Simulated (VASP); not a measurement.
# GaSi30 (a cell with a defect) in VASP: a series of runs

The runs below take GaSi30 (a cell with a defect) through single point, with LDA, PBE, r2SCAN.

Program: VASP 6.6.1. These are calculated values, not measurements. Logs are shortened: lines on timing, memory, paths and dates and some standing lists are left out, and cuts for length are marked.

**1. The cell of the first run**

The cell holds a defect, 31 atoms: a = 9.474 Å, b = 9.474 Å, c = 9.474 Å, α = 109.47°, β = 109.47°, γ = 109.47°.

**2. Single point, LDA**

The input, INCAR:

```
SYSTEM = GaSi30
PREC = Accurate ; ENCUT = 400
EDIFF = 1E-6 ; ISMEAR = -1
SIGMA = 0.01 ; LREAL = Auto
LASPH = .True. ; NELM = 120
ALGO = Normal ; ISIF = 2
LWAVE = .False. ; LCHARG = .True.
LELF = .True. ; LVHAR = .True.
NELECT = 132.0 ; NBANDS = 88
GGA_COMPAT = .False.
```

The input, KPOINTS:

```
Automatic mesh
0
Gamma
  1 1 1
  0.25 0.25 0.25
```

The input, POSCAR:

```
GaSi30
1.0
   -5.4697269702      5.4697269702      5.4697269702
    5.4697269702     -5.4697269702      5.4697269702
    5.4697269702      5.4697269702     -5.4697269702
Si Ga
30 1
Direct
    0.0030725793      0.0038879136      0.2542251810
    0.0030620392      0.2555790862      0.0024885450
   -0.0021866030      0.5009607416      0.7463930612
   -0.0025384068      0.7476961545      0.4993586767
    0.2500856546      0.0013660889     -0.0001454894
    0.2482140022      0.2495532805      0.7444608457
    0.2482912552      0.7458531494      0.2478594111
    0.4997803824     -0.0023717687      0.7510314766
    0.4955764384      0.2418941457      0.4994369379
    0.4954657706      0.5007780453      0.2404645262
    0.4995550641      0.7521590027     -0.0041134760
    0.7495315996      0.0002797819      0.4993429996
    0.7504412747      0.2538397804      0.2524638035
    0.7495438957      0.5007802798     -0.0012287302
    0.7544306045      0.7597112062      0.7583533291
   -0.0009360371     -0.0001249276      0.4995280572
   -0.0059481425      0.2472219529      0.2458289908
   -0.0009538652      0.5008882278     -0.0016380400
   -0.0008570207      0.7521109161      0.7506373911
    0.2484926044     -0.0016149107      0.2496517566
    0.2485073350      0.2511422229     -0.0031213006
    0.2475043789      0.5008961445      0.7506932939
    0.2475969008      0.7533186545      0.4995402147
    0.4999499844      0.0017269389      0.0003333232
    0.4981533202      0.2482265073      0.7491020970
    0.4981345852      0.7505553933      0.2466464528
    0.7507269481      0.0030835500      0.7519484334
    0.7480939513      0.2498418427      0.4996248450
    0.7479263080      0.5008480459      0.2481405274
    0.7506305448      0.7534278547      0.0017311180
    0.5159388476      0.5007497361      0.4993793812
```

Potentials or basis: VASP PAW LDA potentials, release 64 (Si, Ga_d).

Run with:

```sh
cat potpaw_LDA.64/Si/POTCAR potpaw_LDA.64/Ga_d/POTCAR > POTCAR
mpirun -np 1 vasp_std > vasp.out
```

OUTCAR:

```text
SYSTEM = GaSi30
   PREC = Accurate
   ENCUT = 400
   EDIFF = 1E-6
   ISMEAR = -1
   LREAL = Auto
   LASPH = .True.
   NELM = 120
   ISIF = 2
   NELECT = 132.0

 ion  position               nearest neighbor table
   1  0.003  0.004  0.254-  16 2.35  20 2.36  17 2.36  30 2.39
   2  0.003  0.256  0.002-  18 2.35  21 2.36  17 2.36  27 2.39
   3  0.998  0.501  0.746-  22 2.35  28 2.36  19 2.36  18 2.38
   4  0.997  0.748  0.499-  23 2.35  29 2.36  19 2.36  16 2.38
   5  0.250  0.001  1.000-  24 2.36  19 2.37  21 2.38  20 2.38
   6  0.248  0.250  0.744-  16 2.35  25 2.36  22 2.36  21 2.39
[... 8 lines left out ...]
  15  0.754  0.760  0.758-  30 2.34  27 2.34  19 2.37  31 2.40
  16  0.999  1.000  0.500-   6 2.35   1 2.35  12 2.36   4 2.38
  17  0.994  0.247  0.246-  13 2.35   2 2.36   1 2.36
  18  0.999  0.501  0.998-   7 2.35   2 2.35  14 2.36   3 2.38
  19  0.999  0.752  0.751-   4 2.36   3 2.36   5 2.37  15 2.37
  20  0.248  0.998  0.250-   9 2.34   1 2.36   5 2.38   7 2.39
  21  0.249  0.251  0.997-  10 2.34   2 2.36   5 2.38   6 2.39
  22  0.248  0.501  0.751-   3 2.35  11 2.36   6 2.36
  23  0.248  0.753  0.500-   4 2.35   8 2.36   7 2.36
  24  0.500  0.002  0.000-   8 2.35  11 2.35   5 2.36  13 2.38
  25  0.498  0.248  0.749-   9 2.34   6 2.36  14 2.38   8 2.39
  26  0.498  0.751  0.247-  10 2.34   7 2.36  12 2.38  11 2.39
  27  0.751  0.003  0.752-  15 2.34   8 2.36  12 2.38   2 2.39
  28  0.748  0.250  0.500-   3 2.36  13 2.36   9 2.37  12 2.37
  29  0.748  0.501  0.248-   4 2.36  13 2.36  14 2.37  10 2.37
  30  0.751  0.753  0.002-  15 2.34  11 2.36  14 2.38   1 2.39
  31  0.516  0.501  0.499-   9 2.40  10 2.40  15 2.40

  LATTYP: Found a body centered cubic cell.
 ALAT       =    10.9394539404

  Lattice vectors:

 A1 = (  -5.4697269702,   5.4697269702,   5.4697269702)
 A2 = (   5.4697269702,  -5.4697269702,   5.4697269702)
 A3 = (   5.4697269702,   5.4697269702,  -5.4697269702)

Analysis of symmetry for initial positions (statically):
=====================================================================
 Subroutine PRICEL returns:
 Original cell was already a primitive cell.

 Routine SETGRP: Setting up the symmetry group for a
 body centered cubic supercell.

 Subroutine GETGRP returns: Found  1 space group operations
 (whereof  1 operations were pure point group operations)
 out of a pool of 48 trial point group operations.

The static configuration has the point symmetry C_1 .

Analysis of symmetry for dynamics (positions and initial velocities):
=====================================================================
 Subroutine PRICEL returns:
 Original cell was already a primitive cell.

 Routine SETGRP: Setting up the symmetry group for a
 body centered cubic supercell.

 Subroutine GETGRP returns: Found  1 space group operations
 (whereof  1 operations were pure point group operations)
 out of a pool of 48 trial point group operations.

The dynamic configuration has the point symmetry C_1 .

 Subroutine INISYM returns: Found  1 space group operations
 (whereof  1 operations are pure point group operations),
 and found     1 'primitive' translations

----------------------------------------------------------------------------------------

                                     Primitive cell

  volume of cell :     654.5713

  direct lattice vectors                    reciprocal lattice vectors
    -5.469726970  5.469726970  5.469726970     0.000000000  0.091412241  0.091412241
     5.469726970 -5.469726970  5.469726970     0.091412241  0.000000000  0.091412241
     5.469726970  5.469726970 -5.469726970     0.091412241  0.091412241  0.000000000

  length of vectors
     9.473845016  9.473845016  9.473845016     0.129276431  0.129276431  0.129276431

  position of ions in fractional coordinates (direct lattice)
     0.003072579  0.003887914  0.254225181
     0.003062039  0.255579086  0.002488545
     0.997813397  0.500960742  0.746393061
     0.997461593  0.747696154  0.499358677
     0.250085655  0.001366089  0.999854511
     0.248214002  0.249553281  0.744460846
[... 23 lines left out ...]
     0.750630545  0.753427855  0.001731118
     0.515938848  0.500749736  0.499379381

  ion indices of the primitive-cell ions
   primitive index   ion index
                 1           1
                 2           2
                 3           3
                 4           4
                 5           5
                 6           6
[... 23 lines left out ...]
                30          30
                31          31

----------------------------------------------------------------------------------------

 KPOINTS: Automatic mesh

Automatic generation of k-mesh.
 Grid dimensions read from file:
 generate k-points for:    1    1    1

 Generating k-lattice:

  Cartesian coordinates                     Fractional coordinates (reciprocal lattice)
     0.000000000  0.091412241  0.091412241     1.000000000  0.000000000  0.000000000
     0.091412241  0.000000000  0.091412241     0.000000000  1.000000000  0.000000000
     0.091412241  0.091412241  0.000000000     0.000000000  0.000000000  1.000000000

  Length of vectors
     0.129276431  0.129276431  0.129276431

  Shift w.r.t. Gamma in fractional coordinates (k-lattice)
     0.250000000  0.250000000  0.250000000

 Subroutine IBZKPT returns following result:
 ===========================================

 Found      1 irreducible k-points:

 Following reciprocal coordinates:
            Coordinates               Weight
  0.250000  0.250000  0.250000      2.000000
   k-points           NKPTS =      1   k-points in BZ     NKDIM =      1   number of bands    NBANDS=     88
   number of dos      NEDOS =    301   number of ions     NIONS =     31
   total plane-waves  NPLWV = 262144
   dimension x,y,z NGX =    64 NGY =   64 NGZ =   64
   dimension x,y,z NGXF=   128 NGYF=  128 NGZF=  128
   ions per type =              30   1
   NGX,Y,Z   is equivalent  to a cutoff of  11.23, 11.23, 11.23 a.u.
   NGXF,Y,Z  is equivalent  to a cutoff of  22.46, 22.46, 22.46 a.u.
 SYSTEM =  GaSi30
   PREC   = accura    normal or accurate (medium, high low for compatibility)
   ISTART =      0    job   : 0-new  1-cont  2-samecut
   ICHARG =      2    charge: 1-file 2-atom 10-const
   ISPIN  =      1    spin polarized calculation?
   LNONCOLLINEAR =      F non collinear calculations
   LSORBIT =      F    spin-orbit coupling
   LASPH  =      T    aspherical Exc in radial PAW
   ENCUT  =  400.0 eV  29.40 Ry    5.42 a.u.  15.45 15.45 15.45*2*pi/ulx,y,z
   NELM   =    120;   NELMIN=  2; NELMDL= -5     # of ELM steps
   EDIFF  = 0.1E-05   stopping-criterion for ELM
   LREAL  =      T    real-space projection
   EDIFFG = 0.1E-04   stopping-criterion for IOM
   NSW    =      0    number of steps for IOM
[... 5 lines left out ...]
   TEBEG  =    0.0;   TEEND  =   0.0 temperature during run
   PSTRESS=    0.0 pullay stress
   NELECT =     132.0000    total number of electrons
   NUPDOWN=      -1.0000    fix difference up-down
   EMIN   =  10.00;   EMAX   =-10.00  energy-range for DOS
   EFERMI =   0.00;   METHOD = LEGACY
   ISMEAR =    -1;   SIGMA  =   0.01  broadening in eV -4-tet -1-fermi 0-gaus
   EFERMI_NEDOS =   21; number of points for ismear=-14 and -15
   IALGO  =     38    algorithm
   IMIX   =      4    mixing-type and parameters
     AMIX     =   0.40;   BMIX     =  1.00
     AMIX_MAG =   1.60;   BMIX_MAG =  1.00
  volume/ion in A,a.u.               =      21.12       142.49
  Fermi-wavevector in a.u.,A,eV,Ry     =   0.960020  1.814176 12.539664  0.921639
  Thomas-Fermi vector in A             =   2.089268
   LORBIT       =      0    0 simple, 1 ext, 2 COOP (PROOUT), +10 PAW based schemes
   GGA     = CA    functional components
   LHFCALC =     F    Hartree Fock is set to
   AEXX    =    0.0000 exact exchange contribution
   IVDW    =     0    specifies the selected vdW correction
   LEPSILON=     F    determine dielectric tensor
   LRPA    =     F    only Hartree local field effects (RPA)
 non-spin polarized calculation
  energy-cutoff  :      400.00
  volume of cell :      654.57
 maximum number of plane-waves:     11872
 NGX is ok and might be reduce to    64
   NGX = 31   NGY = 31   NGZ = 31

 number of electron     132.0000006 magnetization

 Free energy of the ion-electron system (eV)
  ---------------------------------------------------
  ext. energy  EPLUGINS =         0.00000000
  ---------------------------------------------------
  free energy    TOTEN  =      -182.30609339 eV

  energy without entropy =     -182.30609339  energy(sigma->0) =     -182.30609339

 E-fermi :   4.9583     XC(G=0):  -9.3957

 val. band max:        4.6516224144   @ k =   0.2500   0.2500   0.2500
 cond. band min:       5.6948079304   @ k =   0.2500   0.2500   0.2500
 fundamental gap:      1.0431855161
 Fermi energy:         4.9583452846

 k-point     1 :       0.2500    0.2500    0.2500
  band No.  band energies     occupation
      1      -9.5476      2.00000
      2      -9.5105      2.00000
      3      -9.5103      2.00000
      4      -9.4179      2.00000
      5      -9.4178      2.00000
      6      -5.8187      2.00000
[... 70 lines left out ...]
     77       6.9345      0.00000
     78       6.9352      0.00000
 [bands above 78 left out]

------------------------ aborting loop because EDIFF is reached ----------------------------------------

  FORCE on cell =-STRESS in cart. coord.  units (eV):
  Direction    XX          YY          ZZ          XY          YZ          ZX
  --------------------------------------------------------------------------------------
  -------------------------------------------------------------------------------------
  Total      -22.1582355    -22.2019338    -22.1791745      0.2884468     -0.1914494      0.3066064
  in kB      -54.2361457    -54.3431051    -54.2873978      0.7060238     -0.4686059      0.7504727
  external PRESSURE =     -54.2888829 kB  Pullay stress =       0.0000000 kB

 VOLUME and BASIS-vectors are now :
 -----------------------------------------------------------------------------
  energy-cutoff  :      400.00
  volume of cell :      654.57
      direct lattice vectors                 reciprocal lattice vectors
    -5.469726970  5.469726970  5.469726970     0.000000000  0.091412241  0.091412241
     5.469726970 -5.469726970  5.469726970     0.091412241  0.000000000  0.091412241
     5.469726970  5.469726970 -5.469726970     0.091412241  0.091412241  0.000000000

 POSITION                                       TOTAL-FORCE (eV/Angst)
 -----------------------------------------------------------------------------------
      1.39500      1.38608     -1.35247        -0.011236     -0.010501     -0.014155
      1.39481     -1.36759      1.40108        -0.011422     -0.015318     -0.002812
      1.36492      6.80021      4.11532         0.003438     -0.005364      0.001945
      1.36521      4.09750      6.81418         0.004926      0.003288      0.003865
      4.10850      6.82936     -4.09356         0.000680     -0.000640      0.001378
      4.07932      4.06467     -1.34935         0.004432      0.013443     -0.004414
[... 23 lines left out ...]
      0.02477     -0.00583      8.21732        -0.003746      0.000097      0.006606
      2.64839      2.81455      2.82954        -0.103045      0.109536      0.110601
 -----------------------------------------------------------------------------------
    total drift:                               -0.003964     -0.000503     -0.000909

  FREE ENERGIE OF THE ION-ELECTRON SYSTEM (eV)
  ---------------------------------------------------
  free  energy   TOTEN  =      -182.3060933915 eV

  energy  without entropy=     -182.3060933915  energy(sigma->0) =     -182.30609339
```

Run time: 100 s. Hardware: 1 thread of Intel Xeon (Emerald Rapids), shared host; peak memory 0.41 GiB.

What came out:

| Item | Value |
| --- | --- |
| Free energy | -182.3061 eV |
| Largest force | 0.187 eV/Å |

Forces on the atoms (eV/Å):
```
Si  -0.011 -0.011 -0.014
Si  -0.011 -0.015 -0.003
Si   0.003 -0.005  0.002
Si   0.005  0.003  0.004
Si   0.001 -0.001  0.001
Si   0.004  0.013 -0.004
Si   0.020 -0.011  0.008
Si   0.003 -0.011  0.015
Si   0.034 -0.041  0.049
Si   0.039  0.047 -0.029
Si   0.010  0.004 -0.009
Si   0.004 -0.006  0.007
Si   0.002 -0.005 -0.002
Si   0.006  0.002  0.002
Si  -0.052 -0.039 -0.036
Si  -0.012  0.002  0.015
Si  -0.056 -0.052 -0.056
Si  -0.015  0.019  0.004
Si  -0.018 -0.019 -0.026
Si   0.005  0.005 -0.004
Si   0.010 -0.003 -0.001
Si   0.068  0.079 -0.065
Si   0.060 -0.063  0.068
Si  -0.011  0.012  0.006
Si  -0.002 -0.010 -0.012
Si  -0.010  0.004 -0.010
Si   0.005  0.001 -0.008
Si   0.010 -0.020  0.006
Si   0.016  0.010 -0.024
Si  -0.004  0.000  0.007
Ga  -0.103  0.110  0.111
```

Levels at points of the mesh, in eV from the Fermi level:
```
           k point  band 63  band 64  band 65  band 66  band 67  band 68  band 69  band 70
(0.25, 0.25, 0.25)    -0.53    -0.51    -0.31    -0.31     0.74     0.74     1.46     1.69
```

Caveat: the k points lie up to 0.81 Å⁻¹ apart, too coarse for converged energies, forces and pressures; the cell carries a net charge on a neutralising background, which shifts energy and pressure; the cell is charged against a uniform background, so pressure and absolute levels hang on convention.

(Continued in part 2 of 2.)
